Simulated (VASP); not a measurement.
# AlFe: energy at fixed spin moment

AlFe, Pm-3m (no. 221), 2 atoms in the cell. PBE, fixed spin moment; PAW potentials Fe, Al (PBE set).

The cell is changed on purpose: volume scaled by 0.97.

Volume against the source cell: 0.97.

## Input

INCAR.step1:
```
PREC = Accurate
ENCUT = 450
EDIFF = 1E-7
NELM = 200
ALGO = Normal
ISMEAR = 1
SIGMA = 0.1
LREAL = F
LASPH = T
LMAXMIX = 4
LORBIT = 11
LWAVE = F
LCHARG = F
GGA = PE
ISPIN = 2
ISIF = 2
NUPDOWN = 0.0
MAGMOM = 0 0
```

INCAR.step2, as INCAR.step1 but for:
```
- NUPDOWN = 0.0
- MAGMOM = 0 0
+ NUPDOWN = 0.38
+ MAGMOM = 0.375 0
```

INCAR.step3 to INCAR.step9 change the same tags: MAGMOM = 0.75 0, 1.125 0, 1.5 0, 1.875 0, 2.25 0, 2.625 0, 3 0; NUPDOWN = 0.75, 1.12, 1.5, 1.88, 2.25, 2.62, 3.0.

INCAR.step10, as INCAR.step9 but for:
```
- NUPDOWN = 3.0
```

KPOINTS:
```
k-points
0
Gamma
  14 14 14
```

POSCAR:
```
AlFe
1.0
    2.8806040508      0.0000000000      0.0000000000
    0.0000000000      2.8806040508      0.0000000000
    0.0000000000      0.0000000000      2.8806040508
Fe Al
1 1
Direct
    0.5000000000      0.5000000000      0.5000000000
    0.0000000000      0.0000000000      0.0000000000
```

Commands (each step's output is kept before the next begins):
```
cat potpaw_PBE.64/Fe/POTCAR potpaw_PBE.64/Al/POTCAR > POTCAR
cp INCAR.step1 INCAR
mpirun -np 4 vasp_std > vasp.out
rm WAVECAR CHG
cp INCAR.step2 INCAR
mpirun -np 4 vasp_std > vasp.out
rm WAVECAR CHG
cp INCAR.step3 INCAR
mpirun -np 4 vasp_std > vasp.out
rm WAVECAR CHG
cp INCAR.step4 INCAR
mpirun -np 4 vasp_std > vasp.out
rm WAVECAR CHG
cp INCAR.step5 INCAR
mpirun -np 4 vasp_std > vasp.out
rm WAVECAR CHG
cp INCAR.step6 INCAR
mpirun -np 4 vasp_std > vasp.out
rm WAVECAR CHG
cp INCAR.step7 INCAR
mpirun -np 4 vasp_std > vasp.out
rm WAVECAR CHG
cp INCAR.step8 INCAR
mpirun -np 4 vasp_std > vasp.out
rm WAVECAR CHG
cp INCAR.step9 INCAR
mpirun -np 4 vasp_std > vasp.out
rm WAVECAR CHG
cp INCAR.step10 INCAR
mpirun -np 4 vasp_std > vasp.out
```

## Result

- Moment at the minimum, by a parabola through the lowest point and its neighbours (muB per cell): 0.65
- Energy there by the same parabola, against the smallest moment (meV/atom): -18.8
- Moment left free (muB per cell): 0.66

Energy at fixed total moment:

| Moment (muB per cell) | Energy (meV/atom) | Pressure (GPa) |
|---|---|---|
| 0.00 | 0.0 | -2.3 |
| 0.38 | -7.4 | -2.0 |
| 0.75 | -17.2 | -1.0 |
| 1.12 | 16.5 | 1.3 |
| 1.50 | 59.8 | 5.0 |
| 1.88 | 105.5 | 8.9 |
| 2.25 | 173.2 | 13.1 |
| 2.62 | 288.8 | 17.7 |
| 3.00 | 500.6 | 23.1 |

VASP 6.6.1 took 372 s on 4 cores (AMD EPYC 7R43 (Zen 3)), a shared host.
